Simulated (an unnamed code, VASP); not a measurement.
# CoO in two plane-wave programs, part 2 of 2

Wanted: the spread between two codes on one cell, functional and k mesh. The two relaxations start from unlike cells of this crystal (the structure described is the unnamed code's start), so only their ends are compared.

VASP 6.6.1 and the unnamed code.

So far: Set-up; the unnamed code: relaxation of cell and atoms, LDA, DFT+U.

## (3) VASP: relaxation of cell and atoms, LDA, DFT+U

Level of this step: LDA, DFT+U (Co d 3.3 eV), spin-polarised from a ferromagnetic start; plane waves and PAW (Co, O) (VASP).

Its own start cell and the same functional (in two slightly different forms), mesh and smearing now go to VASP, with its own data sets.

Lines of VASP's logs that name or quote its potential files are left out.

INCAR

```
SYSTEM = CoO
PREC = Accurate
ENCUT = 600
EDIFF = 1E-07
NELM = 200
ISMEAR = -1
SIGMA = 0.05
LREAL = .FALSE.
ALGO = Normal
GGA = CA
NBANDS = 16
ISPIN = 2
MAGMOM = 2.55 0.27
LDAU = .TRUE.
LDAUTYPE = 2
LDAUL = 2 -1
LDAUU = 3.3 0
LDAUJ = 0 0
LDAUPRINT = 1
LASPH = .TRUE.
LMAXMIX = 4
LORBIT = 11
LWAVE = .FALSE.
LCHARG = .FALSE.
ISIF = 3
IBRION = 2
NSW = 80
EDIFFG = -0.005
GGA_COMPAT = .FALSE.
NELMIN = 4
KPAR = 2
```

POSCAR

```
CoO
1.0
    0.0000000000      2.0588240192      2.0588240192
    2.0588240192      0.0000000000      2.0588240192
    2.0588240192      2.0588240192      0.0000000000
Co O
1 1
Direct
    0.0000000000      0.0000000000      0.0000000000
    0.5000000000      0.5000000000      0.5000000000
```

KPOINTS

```
Automatic mesh
0
Gamma
11 11 11
0 0 0
```

The projector-augmented-wave data sets are Co and O (LDA family, release 64).

On the command line:

```
mpirun -np 2 vasp_std
```

Numbers of over 12 decimals in the logs are rounded to 6 here.

Log:

```text
[banner, memory and clock lines left out]
running    2 mpi-ranks, on    1 nodes
 distrk:  each k-point on    1 cores,    2 groups
 distr:  one band on    1 cores,    1 groups

 POSCAR found type information on POSCAR CoO
 POSCAR found :  2 types and       2 ions
 LDA part: xc-table for (Slater(with rela. corr.)+CA(PZ))
 , standard interpolation
 POSCAR, INCAR and KPOINTS ok, starting setup
 FFT: planning ... GRIDC
 FFT: planning ... GRID_SOFT
 FFT: planning ... GRID
 WAVECAR not read
 entering main loop
       N       E                     dE             d eps       ncg     rms          rms(c)
DAV:   1     0.777335937398E+02    0.77734E+02   -0.74863E+03  3752   0.125E+03
DAV:   2    -0.106078554690E+02   -0.88341E+02   -0.76452E+02  4096   0.250E+02
DAV:   3    -0.147858535691E+02   -0.41780E+01   -0.41306E+01  4312   0.586E+01
DAV:   4    -0.148304201958E+02   -0.44567E-01   -0.44551E-01  4504   0.572E+00
DAV:   5    -0.148315926575E+02   -0.11725E-02   -0.11724E-02  4536   0.919E-01    0.182E+01
DAV:   6    -0.132577688780E+02    0.15738E+01   -0.12930E+01  4640   0.683E+01    0.186E+01
DAV:   7    -0.129314203915E+02    0.32635E+00   -0.26377E+00  4232   0.399E+01    0.973E+00
DAV:   8    -0.129356758042E+02   -0.42554E-02   -0.19795E-01  4384   0.846E+00    0.557E+00
DAV:   9    -0.129444453834E+02   -0.87696E-02   -0.96296E-02  5768   0.571E+00    0.191E+00
DAV:  10    -0.129398435489E+02    0.46018E-02   -0.29396E-02  4840   0.438E+00    0.565E-01
DAV:  11    -0.129389053632E+02    0.93819E-03   -0.85780E-03  5344   0.171E+00    0.211E-01
DAV:  12    -0.129390632819E+02   -0.15792E-03   -0.15840E-03  5080   0.805E-01    0.126E-01
DAV:  13    -0.129390999306E+02   -0.36649E-04   -0.10215E-04  4840   0.152E-01    0.959E-02
DAV:  14    -0.129391174679E+02   -0.17537E-04   -0.54060E-05  4288   0.162E-01    0.400E-02
DAV:  15    -0.129391201670E+02   -0.26991E-05   -0.11467E-05  5384   0.396E-02    0.277E-02
DAV:  16    -0.129391216739E+02   -0.15069E-05   -0.19126E-06  4872   0.261E-02    0.183E-02
DAV:  17    -0.129391217594E+02   -0.85515E-07   -0.43880E-06  4984   0.442E-02    0.195E-03
DAV:  18    -0.129391217970E+02   -0.37575E-07   -0.58878E-07  4224   0.791E-03
   1 F= -.12939122E+02 E0= -.12923573E+02  d E =-.129391E+02  mag=     2.9233
 curvature:   0.00 expect dE= 0.000E+00 dE for cont linesearch  0.000E+00
 trial: gam= 0.00000 g(F)=  0.176E-63 g(S)=  0.140E-04 ort = 0.000E+00 (trialstep = 0.100E+01)
 search vector abs. value=  0.140E-04
 bond charge predicted
       N       E                     dE             d eps       ncg     rms          rms(c)
DAV:   1    -0.129392258320E+02   -0.10407E-03   -0.14375E-03  4056   0.618E-01    0.798E-02
DAV:   2    -0.129391311908E+02    0.94641E-04   -0.16319E-04  4584   0.242E-01    0.428E-02
DAV:   3    -0.129391243234E+02    0.68674E-05   -0.18014E-05  4344   0.675E-02    0.342E-02
DAV:   4    -0.129391233947E+02    0.92876E-06   -0.25615E-06  4808   0.363E-02    0.949E-03
DAV:   5    -0.129391224840E+02    0.91063E-06   -0.13678E-06  5512   0.153E-02    0.709E-03
DAV:   6    -0.129391223727E+02    0.11129E-06   -0.24865E-07  3296   0.110E-02    0.361E-03
DAV:   7    -0.129391223739E+02   -0.11521E-08   -0.78511E-08  2056   0.310E-03
   2 F= -.12939122E+02 E0= -.12923564E+02  d E =-.576887E-06  mag=     2.9256
 trial-energy change:   -0.000001  1 .order   -0.000001   -0.000014    0.000011
 step:   0.5053(harm=  0.5586)  dis= 0.00000  next Energy=   -12.939125 (dE=-0.342E-05)
 bond charge predicted
       N       E                     dE             d eps       ncg     rms          rms(c)
DAV:   1    -0.129391504381E+02   -0.28065E-04   -0.35323E-04  4048   0.306E-01    0.396E-02
DAV:   2    -0.129391272055E+02    0.23233E-04   -0.40466E-05  4592   0.122E-01    0.217E-02
DAV:   3    -0.129391255444E+02    0.16611E-05   -0.46682E-06  4296   0.360E-02    0.174E-02
DAV:   4    -0.129391252743E+02    0.27009E-06   -0.70623E-07  4696   0.191E-02    0.484E-03
DAV:   5    -0.129391250577E+02    0.21661E-06   -0.30768E-07  3752   0.795E-03    0.352E-03
DAV:   6    -0.129391250365E+02    0.21245E-07   -0.86141E-08  1968   0.601E-03
   3 F= -.12939125E+02 E0= -.12923573E+02  d E =-.323947E-05  mag=     2.9246
 curvature:  -0.28 expect dE=-0.291E-09 dE for cont linesearch -0.291E-09
 trial: gam=-0.00862 g(F)=  0.240E-60 g(S)=  0.106E-08 ort = 0.122E-06 (trialstep = 0.901E+00)
 search vector abs. value=  0.100E-09
 reached required accuracy - stopping structural energy minimisation
```

Hardware: 2 MPI ranks of Intel Xeon Platinum 8488C (Sapphire Rapids), shared host.

OUTCAR, selected parts (step 3):

```text
ion  position               nearest neighbor table
   1  0.000  0.000  0.000-   2 2.06   2 2.06   2 2.06   2 2.06   2 2.06   2 2.06
   2  0.500  0.500  0.500-   1 2.06   1 2.06   1 2.06   1 2.06   1 2.06   1 2.06

  LATTYP: Found a face centered cubic cell.
 ALAT       =     4.1176480384

 Subroutine GETGRP returns: Found 48 space group operations
 (whereof 48 operations were pure point group operations)

The static configuration has the point symmetry O_h .

 Found     56 irreducible k-points:

   k-points           NKPTS =     56   k-points in BZ     NKDIM =     56   number of bands    NBANDS=     16

   dimension x,y,z NGX =    24 NGY =   24 NGZ =   24
   dimension x,y,z NGXF=    48 NGYF=   48 NGZF=   48

   ENCUT  =  600.0 eV  44.10 Ry    6.64 a.u.   5.82  5.82  5.82*2*pi/ulx,y,z

   NELECT =      15.0000    total number of electrons

 k-points in reciprocal lattice and weights: Automatic mesh
   0.00000000  0.00000000  0.00000000       0.001
   0.09090909  0.00000000  0.00000000       0.006
   0.18181818  0.00000000  0.00000000       0.006
   0.27272727  0.00000000  0.00000000       0.006
   0.36363636  0.00000000  0.00000000       0.006
   0.45454545  0.00000000  0.00000000       0.006
   0.09090909  0.09090909  0.00000000       0.005
   0.18181818  0.09090909  0.00000000       0.018
   0.27272727  0.09090909  0.00000000       0.018
[...]
-0.36363636  0.45454545  0.18181818       0.018
  -0.27272727  0.45454545  0.18181818       0.018

atom =   1  type =  1  l = 2

 onsite density matrix

spin component  1

  0.9690 -0.0000 -0.0000  0.0000  0.0000
 -0.0000  0.9690 -0.0000 -0.0000  0.0000
 -0.0000 -0.0000  1.0173 -0.0000 -0.0000
  0.0000 -0.0000 -0.0000  0.9690 -0.0000
  0.0000  0.0000 -0.0000 -0.0000  1.0173

spin component  2

  0.6633  0.0000 -0.0000  0.0000 -0.0000
  0.0000  0.6633 -0.0000 -0.0000  0.0000
 -0.0000 -0.0000  0.1757 -0.0000  0.0000
  0.0000 -0.0000 -0.0000  0.6633 -0.0000
 -0.0000  0.0000  0.0000 -0.0000  0.1757

 occupancies and eigenvectors

  o =  0.1757  v =  0.0000  0.0000  0.0000  0.0000  0.0000  0.0000 -0.0000  0.0014  0.0000  1.0000      0.0000  0.0000  0.0000  0.0000  0.0000  0.0000  0.0000  0.0000  0.0000  0.0000
  o =  0.1757  v =  0.0000  0.0000  0.0000  0.0000  0.0000  0.0000  0.0000 -1.0000 -0.0000  0.0014      0.0000  0.0000  0.0000  0.0000  0.0000  0.0000  0.0000  0.0000  0.0000  0.0000
  o =  0.6633  v =  0.0000  0.0000  0.0000  0.0000  0.0000  0.0000  0.0228 -0.0000  0.9997  0.0000      0.0000  0.0000  0.0000  0.0000  0.0000  0.0000  0.0000  0.0000  0.0000  0.0000
  o =  0.6633  v =  0.0000  0.0000  0.0000  0.0000  0.0000  0.0000 -0.9997 -0.0000  0.0228 -0.0000      0.0000  0.0000  0.0000  0.0000  0.0000  0.0000  0.0000  0.0000  0.0000  0.0000
  o =  0.6633  v =  0.0000  0.0000  0.0000  0.0000  0.0000  1.0000  0.0000  0.0000  0.0000  0.0000      0.0000  0.0000  0.0000  0.0000  0.0000  0.0000  0.0000  0.0000  0.0000  0.0000
  o =  0.9690  v =  0.0000 -0.9990 -0.0000 -0.0443 -0.0000  0.0000  0.0000  0.0000  0.0000  0.0000      0.0000  0.0000  0.0000  0.0000  0.0000  0.0000  0.0000  0.0000  0.0000  0.0000
  o =  0.9690  v =  0.0000  0.0443 -0.0000 -0.9990 -0.0000  0.0000  0.0000  0.0000  0.0000  0.0000      0.0000  0.0000  0.0000  0.0000  0.0000  0.0000  0.0000  0.0000  0.0000  0.0000
  o =  0.9690  v =  1.0000  0.0000  0.0000  0.0000  0.0000  0.0000  0.0000  0.0000  0.0000  0.0000      0.0000  0.0000  0.0000  0.0000  0.0000  0.0000  0.0000  0.0000  0.0000  0.0000
  o =  1.0173  v =  0.0000  0.0000 -0.0674  0.0000 -0.9977  0.0000  0.0000  0.0000  0.0000  0.0000      0.0000  0.0000  0.0000  0.0000  0.0000  0.0000  0.0000  0.0000  0.0000  0.0000
  o =  1.0173  v =  0.0000  0.0000 -0.9977  0.0000  0.0674  0.0000  0.0000  0.0000  0.0000  0.0000      0.0000  0.0000  0.0000  0.0000  0.0000  0.0000  0.0000  0.0000  0.0000  0.0000

 average (electrostatic) potential at core
       1 -79.7437       2 -68.0088

 E-fermi :   8.5948

 spin component 1
 k-point     1 :       0.0000    0.0000    0.0000
  band No.  band energies     occupation
    ...
      5       4.3099      1.00000
      6       4.3099      1.00000
      7       5.6510      1.00000
      8       5.6510      1.00000
      9       5.6510      1.00000
     10      10.7487      0.00000
     11      26.0763      0.00000
     12      26.8058      0.00000
     13      26.8058      0.00000
     14      26.8058      0.00000
    ...

 k-point     2 :       0.0909    0.0000    0.0000
  band No.  band energies     occupation
    ...
      5       4.3537      1.00000
      6       4.3537      1.00000
      7       5.4817      1.00000
      8       6.1397      1.00000
      9       6.1397      1.00000
     10      11.3133      0.00000
     11      24.1546      0.00000
     12      26.7002      0.00000
     13      26.7002      0.00000
     14      28.3771      0.00000
    ...

 k-point     3 :       0.1818    0.0000    0.0000
  band No.  band energies     occupation
    ...
      5       4.5281      1.00000
      6       4.5281      1.00000
      7       5.4381      1.00000
      8       6.9676      1.00000
      9       6.9676      1.00000
     10      12.4993      0.00000
     11      22.0630      0.00000
     12      26.0257      0.00000
     13      26.0257      0.00000
     14      29.2517      0.00000
    ...

 k-point     4 :       0.2727    0.0000    0.0000
  band No.  band energies     occupation
    ...
      5       4.7681      1.00000
      6       4.7681      1.00000
      7       5.6078      1.00000
      8       7.7412      1.00000
      9       7.7412      1.00000
     10      13.6256      0.00000
     11      20.4098      0.00000
     12      24.8030      0.00000
     13      24.8030      0.00000
     14      29.5452      0.00000
    ...

 k-point     5 :       0.3636    0.0000    0.0000
  band No.  band energies     occupation
    ...
      5       4.9969      1.00000
      6       4.9969      1.00000
      7       5.8559      1.00000
      8       8.3312      0.99490
      9       8.3312      0.99490
     10      14.2304      0.00000
     11      19.5057      0.00000
     12      23.7009      0.00000
     13      23.7009      0.00000
     14      29.7929      0.00000
    ...

 k-point     6 :       0.4545    0.0000    0.0000
  band No.  band energies     occupation
    ...
      3       1.5528      1.00000
      4       1.5528      1.00000
      5       5.1368      1.00000
      6       5.1368      1.00000
      7       6.0431      1.00000
      8       8.6526      0.23950
      9       8.6526      0.23949
     10      14.3089      0.00000
     11      19.2906      0.00000
     12      23.0778      0.00000
    ...

  Total        0.0001209      0.0001209      0.0001209      0.0000000      0.0000000     -0.0000000
  in kB        0.0110908      0.0110908      0.0110908      0.0000000      0.0000000     -0.0000000
  external PRESSURE =       0.0110908 kB  Pullay stress =       0.0000000 kB

  energy-cutoff  :      600.00
  volume of cell :       17.46
      direct lattice vectors                 reciprocal lattice vectors
    -0.000000000  2.059172816  2.059172816    -0.242815948  0.242815948  0.242815948
     2.059172816  0.000000000  2.059172816     0.242815948 -0.242815948  0.242815948
     2.059172816  2.059172816  0.000000000     0.242815948  0.242815948 -0.242815948

 POSITION                                       TOTAL-FORCE (eV/Angst)
 -----------------------------------------------------------------------------------
      0.00000      0.00000      0.00000         0.000000     -0.000000     -0.000000
      2.05917      2.05917      2.05917         0.000000      0.000000      0.000000
 -----------------------------------------------------------------------------------
    total drift:                                0.000000     -0.000000     -0.000000

  FREE ENERGIE OF THE ION-ELECTRON SYSTEM (eV)
  ---------------------------------------------------
  free  energy   TOTEN  =       -12.9391250365 eV

  energy  without entropy=      -12.9080208822  energy(sigma->0) =      -12.92357296

 reached required accuracy - stopping structural energy minimisation

 total charge
# of ion       s       p       d       tot
------------------------------------------
    1        0.332   0.442   7.253   8.028
    2        1.537   3.472   0.000   5.009
--------------------------------------------------
tot          1.869   3.914   7.253  13.036

 magnetization (x)
# of ion       s       p       d       tot
------------------------------------------
    1        0.020   0.021   2.599   2.640
    2        0.028   0.239   0.000   0.267
--------------------------------------------------
tot          0.048   0.260   2.599   2.906

[... 6 further parts left out ...]
```

CONTCAR:

```
CoO
   1.00000000000000
    -0.0000000000000000    2.0591728156719946    2.0591728156719946
     2.0591728156719946    0.0000000000000000    2.0591728156719946
     2.0591728156719946    2.0591728156719946    0.0000000000000000
  Co              O
     1     1
Direct
     0.0000000000000000    0.0000000000000000    0.0000000000000000
     0.5000000000000000    0.5000000000000000    0.5000000000000000
```

The cell holds one magnetic atom, so no antiferromagnetic order fits into it. The run keeps the 48 symmetry operations of its start, so it cannot find a distortion of lower symmetry.

## (4) Comparison

Known differences besides the potentials themselves: VASP starts from the moments at which the unnamed code ended; U acts on the PAW sphere in VASP and on atomic orbitals in the unnamed code, so only states and trends compare; the two LDA forms differ slightly; the data sets hold 23 valence electrons in the unnamed code (on its default PAW (the set named soft_2) files) and 15 in VASP; the cutoff is 420 eV in the unnamed code and 600 eV in VASP; VASP's log shows a relativistic correction to its local exchange, the unnamed code's none; the unnamed code adds a Pulay correction to the stress that steers its cell, VASP none; site moments are counted in spheres of each program's own size. Total energies have different zeros and are not compared.

The two programs side by side:

| quantity | unnamed code | VASP | difference |
| --- | --- | --- | --- |
| volume (Å³) | 18.48 | 17.46 | +5.83 % |
| edge a after relaxation, in the typed setting (Å) | 2.961 | 2.912 | +1.69 % |
| edge b after relaxation, in the typed setting (Å) | 2.974 | 2.912 | +2.13 % |
| total moment (μB) | 3.00 | 2.92 | +0.08 |
| moment on Co1 (μB) | 2.55 | 2.64 | -0.09 |
| moment on O2 (μB) | 0.28 | 0.27 | +0.01 |

Found at a tolerance of 0.01 Å, the end structures differ in symmetry: R-3m in the unnamed code, Fm-3m in VASP; the atoms lie within 0.05 Å of each other, which can come from where the walks stopped or from unlike electronic states.

## (5) Summary of results

```json
{
  "difference in total moment (relaxation of cell and atoms, LDA, DFT+U)": "0.075 μB",
  "difference in volume (relaxation of cell and atoms, LDA, DFT+U)": "+5.8 %"
}
```

What this shows: The difference in volume is 5.8 % (relaxation of cell and atoms, LDA, DFT+U). The data sets hold unlike numbers of valence electrons (23 in the unnamed code and 15 in VASP), so part of the differences may come from the potentials. By the marks of this series, far apart in the relaxation of cell and atoms, LDA, DFT+U pair: the difference in volume, 5.8 %. The two walks of the relaxation of cell and atoms, LDA, DFT+U pair probably ended in different structures or states, so their differences don't measure the programs' agreement. Among the rows given in per cent, the largest difference of the relaxation of cell and atoms, LDA, DFT+U pair is in volume, +5.8 %. What causes the difference of the relaxation of cell and atoms, LDA, DFT+U pair stays open here. How closely two codes agree says nothing of how well the functional describes the real material.

[Lines on the potential files, build, host, timing and source positions are cut from VASP's logs without a mark.]

[Logs are printed without paths, hosts, clocks, repeated set-up lines and the standing remarks that a program may print on its own settings, such as how far it seeks lower states.]

[Hosts, paths, dates, database ids (printed as entryN), source tags and the programs' standing remarks are cut or masked in the printed files.]

[VASP runs that did not converge can be left out without a line of their own.]
